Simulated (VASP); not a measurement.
# Mn3GeC (Pm-3m) in VASP: single point with PBEsol

Aim: the single point of Mn3GeC with PBEsol.

All numbers are computed with VASP 6.6.1; they aren't measurements. Logs are shortened: lines on timing, memory, paths and dates and some standing lists are left out, and cuts for length are marked.

**1. The cell of the first run**

The structure is cubic, space group Pm-3m (No. 221). The conventional cell has a = 3.793 Å, b = 3.793 Å, c = 3.793 Å, α = 90.00°, β = 90.00°, γ = 90.00°. Mn (site symmetry 4/mmm) has 2 C at 1.90 Å within 2.5 Å. Ge (site symmetry m-3m) has 12 Mn at 2.68 Å and 8 C at 3.29 Å within 3.5 Å. Within 2.5 Å of C (site symmetry m-3m) lie 6 Mn at 1.90 Å.

**2. Single point, PBEsol, collinear spin, ferromagnetic start**

INCAR

```
SYSTEM = Mn3GeC
ALGO = Normal ; EDIFF = 1E-6
ENCUT = 600 ; GGA = PS
GGA_COMPAT = .FALSE. ; ISIF = 2
ISMEAR = 1 ; ISPIN = 2
LASPH = .TRUE. ; LCHARG = .FALSE.
LMAXMIX = 4 ; LORBIT = 11
LREAL = .FALSE. ; LWAVE = .FALSE.
MAGMOM = 4 4 4 0 0 ; NBANDS = 40
NELM = 200 ; PREC = Accurate
SIGMA = 0.1
```

KPOINTS

```
k-points
0
G
  6 6 6
  0 0 0
```

POSCAR

```
Mn3GeC
1.0
    3.7933620000      0.0000000000      0.0000000000
    0.0000000000      3.7933620000      0.0000000000
    0.0000000000      0.0000000000      3.7933620000
Mn Ge C
3 1 1
Direct
    0.5000000000      0.0000000000      0.5000000000
    0.0000000000      0.5000000000      0.5000000000
    0.5000000000      0.5000000000      0.0000000000
    0.0000000000      0.0000000000      0.0000000000
    0.5000000000      0.5000000000      0.5000000000
```

Potentials or basis: VASP PAW PBE potentials, release 64 (Mn_pv, Ge_d, C).

On the command line:

```sh
$ cat potpaw_PBE.64/Mn_pv/POTCAR potpaw_PBE.64/Ge_d/POTCAR potpaw_PBE.64/C/POTCAR > POTCAR
$ mpirun -np 1 vasp_std > vasp.out
```

OUTCAR:

```text
SYSTEM = Mn3GeC
   EDIFF = 1E-6
   ENCUT = 600
   GGA = PS
   ISIF = 2
   ISMEAR = 1
   ISPIN = 2
   LASPH = .TRUE.
   LORBIT = 11
   LREAL = .FALSE.
   NELM = 200
   PREC = Accurate

 ion  position               nearest neighbor table
   1  0.500  0.000  0.500-   5 1.90   5 1.90   4 2.68   2 2.68   3 2.68   4 2.68   2 2.68   3 2.68
                             3 2.68   3 2.68   2 2.68   4 2.68   4 2.68   2 2.68
   2  0.000  0.500  0.500-   5 1.90   5 1.90   4 2.68   1 2.68   3 2.68   4 2.68   1 2.68   4 2.68
                             4 2.68   1 2.68   3 2.68   3 2.68   3 2.68   1 2.68
   3  0.500  0.500  0.000-   5 1.90   5 1.90   4 2.68   1 2.68   1 2.68   2 2.68   2 2.68   1 2.68
                             4 2.68   1 2.68   2 2.68   4 2.68   2 2.68   4 2.68
   4  0.000  0.000  0.000-   1 2.68   2 2.68   3 2.68   1 2.68   2 2.68   2 2.68   3 2.68   2 2.68
                             1 2.68   3 2.68   1 2.68   3 2.68
   5  0.500  0.500  0.500-   1 1.90   2 1.90   3 1.90   3 1.90   1 1.90   2 1.90

  LATTYP: Found a simple cubic cell.
 ALAT       =     3.7933620000

  Lattice vectors:

 A1 = (   3.7933620000,   0.0000000000,   0.0000000000)
 A2 = (   0.0000000000,   3.7933620000,   0.0000000000)
 A3 = (   0.0000000000,   0.0000000000,   3.7933620000)

Analysis of symmetry for initial positions (statically):
=====================================================================
 Subroutine PRICEL returns:
 Original cell was already a primitive cell.

 Routine SETGRP: Setting up the symmetry group for a
 simple cubic supercell.

 Subroutine GETGRP returns: Found 48 space group operations
 (whereof 48 operations were pure point group operations)
 out of a pool of 48 trial point group operations.

The static configuration has the point symmetry O_h .

Analysis of symmetry for dynamics (positions and initial velocities):
=====================================================================
 Subroutine PRICEL returns:
 Original cell was already a primitive cell.

 Routine SETGRP: Setting up the symmetry group for a
 simple cubic supercell.

 Subroutine GETGRP returns: Found 48 space group operations
 (whereof 48 operations were pure point group operations)
 out of a pool of 48 trial point group operations.

The dynamic configuration has the point symmetry O_h .

Analysis of structural, dynamic, and magnetic symmetry:
=====================================================================
 Subroutine PRICEL returns:
 Original cell was already a primitive cell.

 Routine SETGRP: Setting up the symmetry group for a
 simple cubic supercell.

 Subroutine GETGRP returns: Found 48 space group operations
 (whereof 48 operations were pure point group operations)
 out of a pool of 48 trial point group operations.

The overall configuration has the point symmetry O_h .

 Subroutine INISYM returns: Found 48 space group operations
 (whereof 48 operations are pure point group operations),
 and found     1 'primitive' translations

----------------------------------------------------------------------------------------

                                     Primitive cell

  volume of cell :      54.5849

  direct lattice vectors                    reciprocal lattice vectors
     3.793362000  0.000000000  0.000000000     0.263618394  0.000000000  0.000000000
     0.000000000  3.793362000  0.000000000     0.000000000  0.263618394  0.000000000
     0.000000000  0.000000000  3.793362000     0.000000000  0.000000000  0.263618394

  length of vectors
     3.793362000  3.793362000  3.793362000     0.263618394  0.263618394  0.263618394

  position of ions in fractional coordinates (direct lattice)
     0.500000000  0.000000000  0.500000000
     0.000000000  0.500000000  0.500000000
     0.500000000  0.500000000  0.000000000
     0.000000000  0.000000000  0.000000000
     0.500000000  0.500000000  0.500000000

  ion indices of the primitive-cell ions
   primitive index   ion index
                 1           1
                 2           2
                 3           3
                 4           4
                 5           5

----------------------------------------------------------------------------------------

 KPOINTS: k-points

Automatic generation of k-mesh.
 Grid dimensions read from file:
[... 40 lines left out ...]
  0.500000  0.500000  0.333333      6.000000
  0.500000  0.500000  0.500000      1.000000
   k-points           NKPTS =     20   k-points in BZ     NKDIM =     20   number of bands    NBANDS=     40
   number of dos      NEDOS =    301   number of ions     NIONS =      5
   total plane-waves  NPLWV =  27000
   dimension x,y,z NGX =    30 NGY =   30 NGZ =   30
   dimension x,y,z NGXF=    60 NGYF=   60 NGZF=   60
   ions per type =               3   1   1
   NGX,Y,Z   is equivalent  to a cutoff of  13.15, 13.15, 13.15 a.u.
   NGXF,Y,Z  is equivalent  to a cutoff of  26.30, 26.30, 26.30 a.u.
 SYSTEM =  Mn3GeC
   PREC   = accura    normal or accurate (medium, high low for compatibility)
   ISTART =      0    job   : 0-new  1-cont  2-samecut
   ICHARG =      2    charge: 1-file 2-atom 10-const
   ISPIN  =      2    spin polarized calculation?
   LNONCOLLINEAR =      F non collinear calculations
   LSORBIT =      F    spin-orbit coupling
   LASPH  =      T    aspherical Exc in radial PAW
   ENCUT  =  600.0 eV  44.10 Ry    6.64 a.u.   7.58  7.58  7.58*2*pi/ulx,y,z
   NELM   =    200;   NELMIN=  2; NELMDL= -5     # of ELM steps
   EDIFF  = 0.1E-05   stopping-criterion for ELM
   LREAL  =      F    real-space projection
   EDIFFG = 0.1E-04   stopping-criterion for IOM
   NSW    =      0    number of steps for IOM
   IBRION =     -1    ionic relax: 0-MD 1-quasi-New 2-CG
   NFREE  =      0    steps in history (QN), initial steepest desc. (CG)
   ISIF   =      2    stress and relaxation
   ISYM   =      2    0-nonsym 1-usesym 2-fastsym
   POTIM  = 0.5000    time-step for ionic-motion
   TEBEG  =    0.0;   TEEND  =   0.0 temperature during run
   PSTRESS=    0.0 pullay stress
   NELECT =      57.0000    total number of electrons
   NUPDOWN=      -1.0000    fix difference up-down
   EMIN   =  10.00;   EMAX   =-10.00  energy-range for DOS
   EFERMI =   0.00;   METHOD = LEGACY
   ISMEAR =     1;   SIGMA  =   0.10  broadening in eV -4-tet -1-fermi 0-gaus
   EFERMI_NEDOS =   21; number of points for ismear=-14 and -15
   IALGO  =     38    algorithm
   IMIX   =      4    mixing-type and parameters
     AMIX     =   0.40;   BMIX     =  1.00
     AMIX_MAG =   1.60;   BMIX_MAG =  1.00
  volume/ion in A,a.u.               =      10.92        73.67
  Fermi-wavevector in a.u.,A,eV,Ry     =   1.660895  3.138636 37.532650  2.758572
  Thomas-Fermi vector in A             =   2.748052
   LORBIT       =     11    0 simple, 1 ext, 2 COOP (PROOUT), +10 PAW based schemes
   GGA     = PS    functional components
   LHFCALC =     F    Hartree Fock is set to
   AEXX    =    0.0000 exact exchange contribution
   IVDW    =     0    specifies the selected vdW correction
   LEPSILON=     F    determine dielectric tensor
   LRPA    =     F    only Hartree local field effects (RPA)
 spin polarized calculation
 Methfessel and Paxton  Order N= 1 SIGMA  =   0.10
  energy-cutoff  :      600.00
  volume of cell :       54.58
 maximum number of plane-waves:      1856
   NGX = 15   NGY = 15   NGZ = 15

 number of electron      57.0000000 magnetization      12.0000000

 number of electron      57.0000067 magnetization       3.0036935

 Free energy of the ion-electron system (eV)
  ---------------------------------------------------
  ext. energy  EPLUGINS =         0.00000000
  ---------------------------------------------------
  free energy    TOTEN  =       -44.30904973 eV

  energy without entropy =      -44.30691071  energy(sigma->0) =      -44.30833672

 E-fermi :   9.7146     XC(G=0): -13.4444

 val. band max:        9.6920287843   @ k =   0.3333   0.3333   0.0000
 cond. band min:       9.7516056543   @ k =   0.5000   0.1667   0.0000
 fundamental gap:      0.0595768700
 Fermi energy:         9.7145664778

 spin component 1

 k-point     1 :       0.0000    0.0000    0.0000
  band No.  band energies     occupation
      1     -38.8398      1.00000
      2     -38.8398      1.00000
      3     -38.8398      1.00000
      4     -38.6734      1.00000
      5     -38.6734      1.00000
      6     -38.6734      1.00000
[... 849 lines left out ...]
     39      20.5235      0.00000
     40      20.5235      0.00000
 Fermi energy:         9.7145664778

 spin component 2

 k-point     1 :       0.0000    0.0000    0.0000
  band No.  band energies     occupation
      1     -37.9461      1.00000
      2     -37.9461      1.00000
      3     -37.9461      1.00000
      4     -37.3881      1.00000
      5     -37.3881      1.00000
      6     -37.3881      1.00000
[... 849 lines left out ...]
     39      20.7851      0.00000
     40      20.7851      0.00000

------------------------ aborting loop because EDIFF is reached ----------------------------------------

  FORCE on cell =-STRESS in cart. coord.  units (eV):
  Direction    XX          YY          ZZ          XY          YZ          ZX
  --------------------------------------------------------------------------------------
  -------------------------------------------------------------------------------------
  Total       -2.9835187     -2.9835187     -2.9835187     -0.0000000     -0.0000000     -0.0000000
  in kB      -87.5722444    -87.5722444    -87.5722444     -0.0000000     -0.0000000     -0.0000000
  external PRESSURE =     -87.5722444 kB  Pullay stress =       0.0000000 kB

 VOLUME and BASIS-vectors are now :
 -----------------------------------------------------------------------------
  energy-cutoff  :      600.00
  volume of cell :       54.58
      direct lattice vectors                 reciprocal lattice vectors
     3.793362000  0.000000000  0.000000000     0.263618394  0.000000000  0.000000000
     0.000000000  3.793362000  0.000000000     0.000000000  0.263618394  0.000000000
     0.000000000  0.000000000  3.793362000     0.000000000  0.000000000  0.263618394

 POSITION                                       TOTAL-FORCE (eV/Angst)
 -----------------------------------------------------------------------------------
      1.89668      0.00000      1.89668         0.000000      0.000000      0.000000
      0.00000      1.89668      1.89668         0.000000      0.000000      0.000000
      1.89668      1.89668      0.00000         0.000000      0.000000      0.000000
      0.00000      0.00000      0.00000         0.000000      0.000000      0.000000
      1.89668      1.89668      1.89668         0.000000      0.000000      0.000000
 -----------------------------------------------------------------------------------
    total drift:                                0.000000      0.000000     -0.000000

  FREE ENERGIE OF THE ION-ELECTRON SYSTEM (eV)
  ---------------------------------------------------
  free  energy   TOTEN  =       -44.3090497333 eV

  energy  without entropy=      -44.3069107068  energy(sigma->0) =      -44.30833672

 total charge

# of ion       s       p       d       tot
------------------------------------------
    1        0.326   6.392   5.287  12.005
    2        0.326   6.392   5.287  12.005
    3        0.326   6.392   5.287  12.005
    4        1.068   1.186  10.085  12.338
    5        0.900   1.612   0.000   2.513
--------------------------------------------------
tot          2.946  21.976  25.945  50.867

 magnetization (x)

# of ion       s       p       d       tot
------------------------------------------
    1        0.000   0.001   1.059   1.060
    2        0.000   0.001   1.059   1.060
    3        0.000   0.001   1.059   1.060
    4       -0.015  -0.092   0.009  -0.098
    5       -0.010  -0.078   0.000  -0.088
--------------------------------------------------
tot         -0.025  -0.165   3.184   2.994
```

It took 1.7 min on 1 thread of AMD EPYC 7R43 (Zen 3), shared host; peak memory 0.2 GiB.

What came out:

```yaml
Free_energy: -44.3090 eV
Pressure: -8.8 GPa
Band_gap_on_the_k_mesh: zero (filled and empty bands overlap)
Net_moment: 3.00 μB per cell
Site_moments: Mn +1.06; Ge -0.10; C -0.09 μB
Valence_electrons_inside_the_program's_atomic_spheres: Mn 12.01; Ge 12.34; C 2.51
```

Levels at points of the mesh, in eV from the Fermi level:
Spin up:
```tsv
k point	band 28	band 29	band 30	band 31	band 32	band 33
(0.00, 0.00, 0.00)	-0.52	-0.52	0.61	0.70	0.70	0.70
(0.50, 0.00, 0.00)	-0.95	-0.63	-0.20	0.70	1.46	1.46
(0.50, 0.50, 0.00)	-0.80	-0.63	-0.58	-0.46	1.02	1.02
(0.50, 0.50, 0.50)	-1.67	-0.71	-0.71	0.47	0.53	0.53
```
Spin down:
```
           k point  band 23  band 24  band 25  band 26  band 27  band 28  band 29  band 30  band 31  band 32
(0.00, 0.00, 0.00)    -2.68    -2.68     0.38     0.38     0.39     0.39     0.39     1.45     1.45     1.45
(0.50, 0.00, 0.00)    -2.39    -1.46    -0.59    -0.06     0.09     0.09     0.26     0.69     1.62     2.04
(0.50, 0.50, 0.00)    -1.19    -1.19    -0.84    -0.84    -0.17     0.06     0.39     0.86     1.00     1.87
(0.50, 0.50, 0.50)    -1.10    -1.10    -1.10    -0.86    -0.86    -0.86     0.89     0.89     1.46     1.46
```

Caveat: the cell stands under tension; the PAW data sets were made with another functional, which shifts forces and pressure a little.

The gap in the log of VASP goes by the Fermi energy; the results here count the filled bands.